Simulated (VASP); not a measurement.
# SrCd (Pm-3m) in VASP: further runs

The runs below take SrCd through single point, with PBEsol.

Everything below comes from runs of VASP 6.6.1. Logs are shortened: lines on timing, memory, paths and dates and some standing lists are left out, and cuts for length are marked.

### 1 The cell of the first run

Symmetry: Pm-3m, No. 221, cubic system. The conventional cell has a = 3.903 Å, b = 3.903 Å, c = 3.903 Å, α = 90.00°, β = 90.00°, γ = 90.00°. Within 4.4 Å of Sr (site symmetry m-3m) lie 8 Cd at 3.38 Å and 6 Sr at 3.90 Å. Within 4.4 Å of Cd (site symmetry m-3m) lie 8 Sr at 3.38 Å and 6 Cd at 3.90 Å.

### 2 Single point, PBEsol

The input, INCAR:

```
ALGO = Normal
EDIFF = 1E-6
ENCUT = 520
GGA = PS
ISIF = 2
ISMEAR = -1
LASPH = T
LCHARG = T
LELF = T
LREAL = F
LVHAR = T
LWAVE = F
NBANDS = 18
NELM = 80
PREC = Accurate
SIGMA = 0.02
```

The input, KPOINTS:

```
Automatic mesh
0
Gamma
  6 6 6
  0.5 0.5 0.5
```

The input, POSCAR:

```
SrCd
1.0
    3.9034077918      0.0000000000      0.0000000000
    0.0000000000      3.9034077918      0.0000000000
    0.0000000000      0.0000000000      3.9034077918
Sr Cd
1 1
Direct
    0.5000000000      0.5000000000      0.5000000000
    0.0000000000      0.0000000000      0.0000000000
```

Potentials or basis: VASP PAW PBE potentials, release 64 (Sr_sv, Cd).

Launch:

```console
> cat potpaw_PBE.64/Sr_sv/POTCAR potpaw_PBE.64/Cd/POTCAR > POTCAR
> mpirun -np 1 vasp_std > vasp.out
```

OUTCAR:

```text
EDIFF = 1E-6
   ENCUT = 520
   GGA = PS
   ISIF = 2
   ISMEAR = -1
   LASPH = T
   LREAL = F
   NELM = 80
   PREC = Accurate

 ion  position               nearest neighbor table
   1  0.500  0.500  0.500-   2 3.38   2 3.38   2 3.38   2 3.38   2 3.38   2 3.38   2 3.38   2 3.38

   2  0.000  0.000  0.000-   1 3.38   1 3.38   1 3.38   1 3.38   1 3.38   1 3.38   1 3.38   1 3.38

  LATTYP: Found a simple cubic cell.
 ALAT       =     3.9034077918

  Lattice vectors:

 A1 = (   3.9034077918,   0.0000000000,   0.0000000000)
 A2 = (   0.0000000000,   3.9034077918,   0.0000000000)
 A3 = (   0.0000000000,   0.0000000000,   3.9034077918)

Analysis of symmetry for initial positions (statically):
=====================================================================
 Subroutine PRICEL returns:
 Original cell was already a primitive cell.

 Routine SETGRP: Setting up the symmetry group for a
 simple cubic supercell.

 Subroutine GETGRP returns: Found 48 space group operations
 (whereof 48 operations were pure point group operations)
 out of a pool of 48 trial point group operations.

The static configuration has the point symmetry O_h .

Analysis of symmetry for dynamics (positions and initial velocities):
=====================================================================
 Subroutine PRICEL returns:
 Original cell was already a primitive cell.

 Routine SETGRP: Setting up the symmetry group for a
 simple cubic supercell.

 Subroutine GETGRP returns: Found 48 space group operations
 (whereof 48 operations were pure point group operations)
 out of a pool of 48 trial point group operations.

The dynamic configuration has the point symmetry O_h .

 Subroutine INISYM returns: Found 48 space group operations
 (whereof 48 operations are pure point group operations),
 and found     1 'primitive' translations

----------------------------------------------------------------------------------------

                                     Primitive cell

  volume of cell :      59.4746

  direct lattice vectors                    reciprocal lattice vectors
     3.903407792  0.000000000  0.000000000     0.256186403  0.000000000  0.000000000
     0.000000000  3.903407792  0.000000000     0.000000000  0.256186403  0.000000000
     0.000000000  0.000000000  3.903407792     0.000000000  0.000000000  0.256186403

  length of vectors
     3.903407792  3.903407792  3.903407792     0.256186403  0.256186403  0.256186403

  position of ions in fractional coordinates (direct lattice)
     0.500000000  0.500000000  0.500000000
     0.000000000  0.000000000  0.000000000

  ion indices of the primitive-cell ions
   primitive index   ion index
                 1           1
                 2           2

----------------------------------------------------------------------------------------

 KPOINTS: Automatic mesh

Automatic generation of k-mesh.
 Grid dimensions read from file:
 generate k-points for:    6    6    6

 Generating k-lattice:

  Cartesian coordinates                     Fractional coordinates (reciprocal lattice)
     0.042697734  0.000000000  0.000000000     0.166666667  0.000000000  0.000000000
     0.000000000  0.042697734  0.000000000     0.000000000  0.166666667  0.000000000
     0.000000000  0.000000000  0.042697734     0.000000000  0.000000000  0.166666667

  Length of vectors
     0.042697734  0.042697734  0.042697734

  Shift w.r.t. Gamma in fractional coordinates (k-lattice)
     0.500000000  0.500000000  0.500000000

 Subroutine IBZKPT returns following result:
 ===========================================

 Found     10 irreducible k-points:

 Following reciprocal coordinates:
            Coordinates               Weight
  0.083333  0.083333  0.083333      8.000000
  0.250000  0.083333  0.083333     24.000000
  0.416667  0.083333  0.083333     24.000000
  0.250000  0.250000  0.083333     24.000000
  0.416667  0.250000  0.083333     48.000000
  0.416667  0.416667  0.083333     24.000000
  0.250000  0.250000  0.250000      8.000000
  0.416667  0.250000  0.250000     24.000000
  0.416667  0.416667  0.250000     24.000000
  0.416667  0.416667  0.416667      8.000000
   k-points           NKPTS =     10   k-points in BZ     NKDIM =     10   number of bands    NBANDS=     18
   number of dos      NEDOS =    301   number of ions     NIONS =      2
   total plane-waves  NPLWV =  27000
   dimension x,y,z NGX =    30 NGY =   30 NGZ =   30
   dimension x,y,z NGXF=    60 NGYF=   60 NGZF=   60
   ions per type =               1   1
   NGX,Y,Z   is equivalent  to a cutoff of  12.78, 12.78, 12.78 a.u.
   NGXF,Y,Z  is equivalent  to a cutoff of  25.55, 25.55, 25.55 a.u.
 SYSTEM =  unknown system
   PREC   = accura    normal or accurate (medium, high low for compatibility)
   ISTART =      0    job   : 0-new  1-cont  2-samecut
   ICHARG =      2    charge: 1-file 2-atom 10-const
   ISPIN  =      1    spin polarized calculation?
   LNONCOLLINEAR =      F non collinear calculations
   LSORBIT =      F    spin-orbit coupling
   LASPH  =      T    aspherical Exc in radial PAW
   ENCUT  =  520.0 eV  38.22 Ry    6.18 a.u.   7.26  7.26  7.26*2*pi/ulx,y,z
   NELM   =     80;   NELMIN=  2; NELMDL= -5     # of ELM steps
   EDIFF  = 0.1E-05   stopping-criterion for ELM
   LREAL  =      F    real-space projection
   EDIFFG = 0.1E-04   stopping-criterion for IOM
   NSW    =      0    number of steps for IOM
   IBRION =     -1    ionic relax: 0-MD 1-quasi-New 2-CG
   NFREE  =      0    steps in history (QN), initial steepest desc. (CG)
   ISIF   =      2    stress and relaxation
   ISYM   =      2    0-nonsym 1-usesym 2-fastsym
   POTIM  = 0.5000    time-step for ionic-motion
   TEBEG  =    0.0;   TEEND  =   0.0 temperature during run
   PSTRESS=    0.0 pullay stress
   NELECT =      22.0000    total number of electrons
   NUPDOWN=      -1.0000    fix difference up-down
   EMIN   =  10.00;   EMAX   =-10.00  energy-range for DOS
   EFERMI =   0.00;   METHOD = LEGACY
   ISMEAR =    -1;   SIGMA  =   0.02  broadening in eV -4-tet -1-fermi 0-gaus
   EFERMI_NEDOS =   21; number of points for ismear=-14 and -15
   IALGO  =     38    algorithm
   IMIX   =      4    mixing-type and parameters
     AMIX     =   0.40;   BMIX     =  1.00
     AMIX_MAG =   1.60;   BMIX_MAG =  1.00
  volume/ion in A,a.u.               =      29.74       200.68
  Fermi-wavevector in a.u.,A,eV,Ry     =   1.175182  2.220772 18.790363  1.381053
  Thomas-Fermi vector in A             =   2.311567
   LORBIT       =      0    0 simple, 1 ext, 2 COOP (PROOUT), +10 PAW based schemes
   GGA     = PS    functional components
   LHFCALC =     F    Hartree Fock is set to
   AEXX    =    0.0000 exact exchange contribution
   IVDW    =     0    specifies the selected vdW correction
   LEPSILON=     F    determine dielectric tensor
   LRPA    =     F    only Hartree local field effects (RPA)
 non-spin polarized calculation
  energy-cutoff  :      520.00
  volume of cell :       59.47
 maximum number of plane-waves:      1608
 NGX is ok and might be reduce to    30
   NGX = 15   NGY = 15   NGZ = 15

 number of electron      22.0000008 magnetization

 Free energy of the ion-electron system (eV)
  ---------------------------------------------------
  ext. energy  EPLUGINS =         0.00000000
  ---------------------------------------------------
  free energy    TOTEN  =        -3.62942260 eV

  energy without entropy =       -3.62382606  energy(sigma->0) =       -3.62662433

 E-fermi :   2.5635     XC(G=0):  -9.6115

 val. band max:        2.5581715687   @ k =   0.4167   0.4167   0.0833
 cond. band min:       2.6724335263   @ k =   0.2500   0.2500   0.0833
 fundamental gap:      0.1142619576
 Fermi energy:         2.5634511278

 k-point     1 :       0.0833    0.0833    0.0833
  band No.  band energies     occupation
      1     -33.0083      2.00000
      2     -14.9918      2.00000
      3     -14.9848      2.00000
      4     -14.9848      2.00000
      5      -6.1889      2.00000
      6      -6.1889      2.00000
[... 10 lines left out ...]
     17       8.3370      0.00000
     18       8.7036      0.00000

 k-point     2 :       0.2500    0.0833    0.0833
  band No.  band energies     occupation
      1     -33.0008      2.00000
      2     -15.1209      2.00000
      3     -14.9773      2.00000
      4     -14.9750      2.00000
      5      -6.1752      2.00000
      6      -6.0968      2.00000
[... 10 lines left out ...]
     17       9.5046      0.00000
     18       9.8749      0.00000

 k-point     3 :       0.4167    0.0833    0.0833
  band No.  band energies     occupation
      1     -32.9933      2.00000
      2     -15.2491      2.00000
      3     -14.9656      2.00000
      4     -14.9651      2.00000
      5      -6.1615      2.00000
      6      -6.0758      2.00000
[... 10 lines left out ...]
     17      10.3660      0.00000
     18      10.4092      0.00000

 k-point     4 :       0.2500    0.2500    0.0833
  band No.  band energies     occupation
      1     -32.9935      2.00000
      2     -15.1123      2.00000
      3     -15.0943      2.00000
      4     -14.9639      2.00000
      5      -6.1323      2.00000
      6      -6.0920      2.00000
[... 10 lines left out ...]
     17       8.7033      0.00000
     18      10.6549      0.00000

 k-point     5 :       0.4167    0.2500    0.0833
  band No.  band energies     occupation
      1     -32.9862      2.00000
      2     -15.2261      2.00000
      3     -15.0857      2.00000
      4     -14.9517      2.00000
      5      -6.1341      2.00000
      6      -6.1172      2.00000
[... 10 lines left out ...]
     17       9.1669      0.00000
     18      10.1595      0.00000

 k-point     6 :       0.4167    0.4167    0.0833
  band No.  band energies     occupation
      1     -32.9791      2.00000
      2     -15.2048      2.00000
      3     -15.2005      2.00000
      4     -14.9379      2.00000
      5      -6.1883      2.00000
      6      -6.0992      2.00000
[... 10 lines left out ...]
     17       9.0772      0.00000
     18       9.6634      0.00000

 k-point     7 :       0.2500    0.2500    0.2500
  band No.  band energies     occupation
      1     -32.9863      2.00000
      2     -15.0978      2.00000
      3     -15.0827      2.00000
      4     -15.0827      2.00000
      5      -6.1042      2.00000
      6      -6.0762      2.00000
[... 10 lines left out ...]
     17       9.9747      0.00000
     18       9.9747      0.00000

 k-point     8 :       0.4167    0.2500    0.2500
  band No.  band energies     occupation
      1     -32.9791      2.00000
      2     -15.2076      2.00000
      3     -15.0732      2.00000
      4     -15.0711      2.00000
      5      -6.1459      2.00000
      6      -6.0861      2.00000
[... 10 lines left out ...]
     17       9.4180      0.00000
     18      10.9465      0.00000

 k-point     9 :       0.4167    0.4167    0.2500
  band No.  band energies     occupation
      1     -32.9720      2.00000
      2     -15.1901      2.00000
      3     -15.1877      2.00000
      4     -15.0584      2.00000
      5      -6.1568      2.00000
      6      -6.1033      2.00000
[... 10 lines left out ...]
     17       9.5624      0.00000
     18      10.2431      0.00000

 k-point    10 :       0.4167    0.4167    0.4167
  band No.  band energies     occupation
      1     -32.9649      2.00000
      2     -15.1756      2.00000
      3     -15.1748      2.00000
      4     -15.1748      2.00000
      5      -6.1280      2.00000
      6      -6.1067      2.00000
[... 10 lines left out ...]
     17      10.0235      0.00000
     18      10.0235      0.00000

------------------------ aborting loop because EDIFF is reached ----------------------------------------

  FORCE on cell =-STRESS in cart. coord.  units (eV):
  Direction    XX          YY          ZZ          XY          YZ          ZX
  --------------------------------------------------------------------------------------
  -------------------------------------------------------------------------------------
  Total        0.7797381      0.7797381      0.7797381     -0.0000000      0.0000000      0.0000000
  in kB       21.0052356     21.0052356     21.0052356     -0.0000000      0.0000000      0.0000000
  external PRESSURE =      21.0052356 kB  Pullay stress =       0.0000000 kB

 VOLUME and BASIS-vectors are now :
 -----------------------------------------------------------------------------
  energy-cutoff  :      520.00
  volume of cell :       59.47
      direct lattice vectors                 reciprocal lattice vectors
     3.903407792  0.000000000  0.000000000     0.256186403  0.000000000  0.000000000
     0.000000000  3.903407792  0.000000000     0.000000000  0.256186403  0.000000000
     0.000000000  0.000000000  3.903407792     0.000000000  0.000000000  0.256186403

 POSITION                                       TOTAL-FORCE (eV/Angst)
 -----------------------------------------------------------------------------------
      1.95170      1.95170      1.95170         0.000000      0.000000      0.000000
      0.00000      0.00000      0.00000         0.000000      0.000000      0.000000
 -----------------------------------------------------------------------------------
    total drift:                                0.000000      0.000000     -0.000000

  FREE ENERGIE OF THE ION-ELECTRON SYSTEM (eV)
  ---------------------------------------------------
  free  energy   TOTEN  =        -3.6294225992 eV

  energy  without entropy=       -3.6238260616  energy(sigma->0) =       -3.62662433
```

Run time: 9.2 s. Hardware: 1 thread of Intel Xeon Platinum 8488C (Sapphire Rapids), shared host; peak memory 0.17 GiB.

What came out:

| Item | Value |
| --- | --- |
| Free energy | -3.6294 eV |
| Pressure | 2.1 GPa |
| Band gap on the k mesh | zero (band 11 reaches 3.73 eV, above the bottom of band 12 at 1.77 eV) |

Levels at points of the mesh, in eV from the Fermi level:
```csv
k point,band 7,band 8,band 9,band 10,band 11,band 12,band 13,band 14,band 15,band 16
"(0.08, 0.08, 0.08)",-8.59,-8.59,-8.59,-5.86,1.17,1.17,2.93,4.01,4.01,5.77
```

Caveat: the PAW data sets were made with another functional, which shifts forces and pressure a little.

### 3 Single point, PBEsol

This run uses another cell than the first one, of 31.56 Å³/atom, 1.061 times its volume.

The input, INCAR:

```
SYSTEM = SrCd
PREC = Accurate ; ENCUT = 520
EDIFF = 1E-7 ; ISMEAR = -1
SIGMA = 0.02 ; LREAL = .False.
LASPH = .True. ; NELM = 80
ALGO = Normal ; ISIF = 2
LWAVE = .False. ; LCHARG = .True.
GGA = PS ; LELF = .True.
LVHAR = .True. ; NBANDS = 18
```

KPOINTS is that of step 2.

The input, POSCAR:

```
SrCd
1.0
    3.9816094863      0.0000000000      0.0000000000
    0.0000000000      3.9816094863      0.0000000000
    0.0000000000      0.0000000000      3.9816094863
Sr Cd
1 1
Direct
    0.5000000000      0.5000000000      0.5000000000
    0.0000000000      0.0000000000      0.0000000000
```

Potentials or basis: VASP PAW PBE potentials, release 64 (Sr_sv, Cd).

Launch:

```console
> cat potpaw_PBE.64/Sr_sv/POTCAR potpaw_PBE.64/Cd/POTCAR > POTCAR
> mpirun -np 1 vasp_std > vasp.out
```

It took 9.9 s on 1 thread of Intel Xeon Platinum 8488C (Sapphire Rapids), shared host; peak memory 0.17 GiB.

Results (log left out):

```
Free energy            : -3.6532 eV
Pressure               : 0.1 GPa
Band gap on the k mesh : zero (band 11 reaches 3.45 eV, above the bottom of band 12 at 1.60 eV)
```

Levels at points of the mesh, in eV from the Fermi level:
| k point | band 7 | band 8 | band 9 | band 10 | band 11 | band 12 | band 13 | band 14 | band 15 | band 16 |
| --- | --- | --- | --- | --- | --- | --- | --- | --- | --- | --- |
| (0.08, 0.08, 0.08) | -8.51 | -8.51 | -8.50 | -5.65 | 1.20 | 1.20 | 2.81 | 3.87 | 3.87 | 5.54 |

Caveat: the PAW data sets were made with another functional, which shifts forces and pressure a little.

(Part 1 of 2 ends here.)
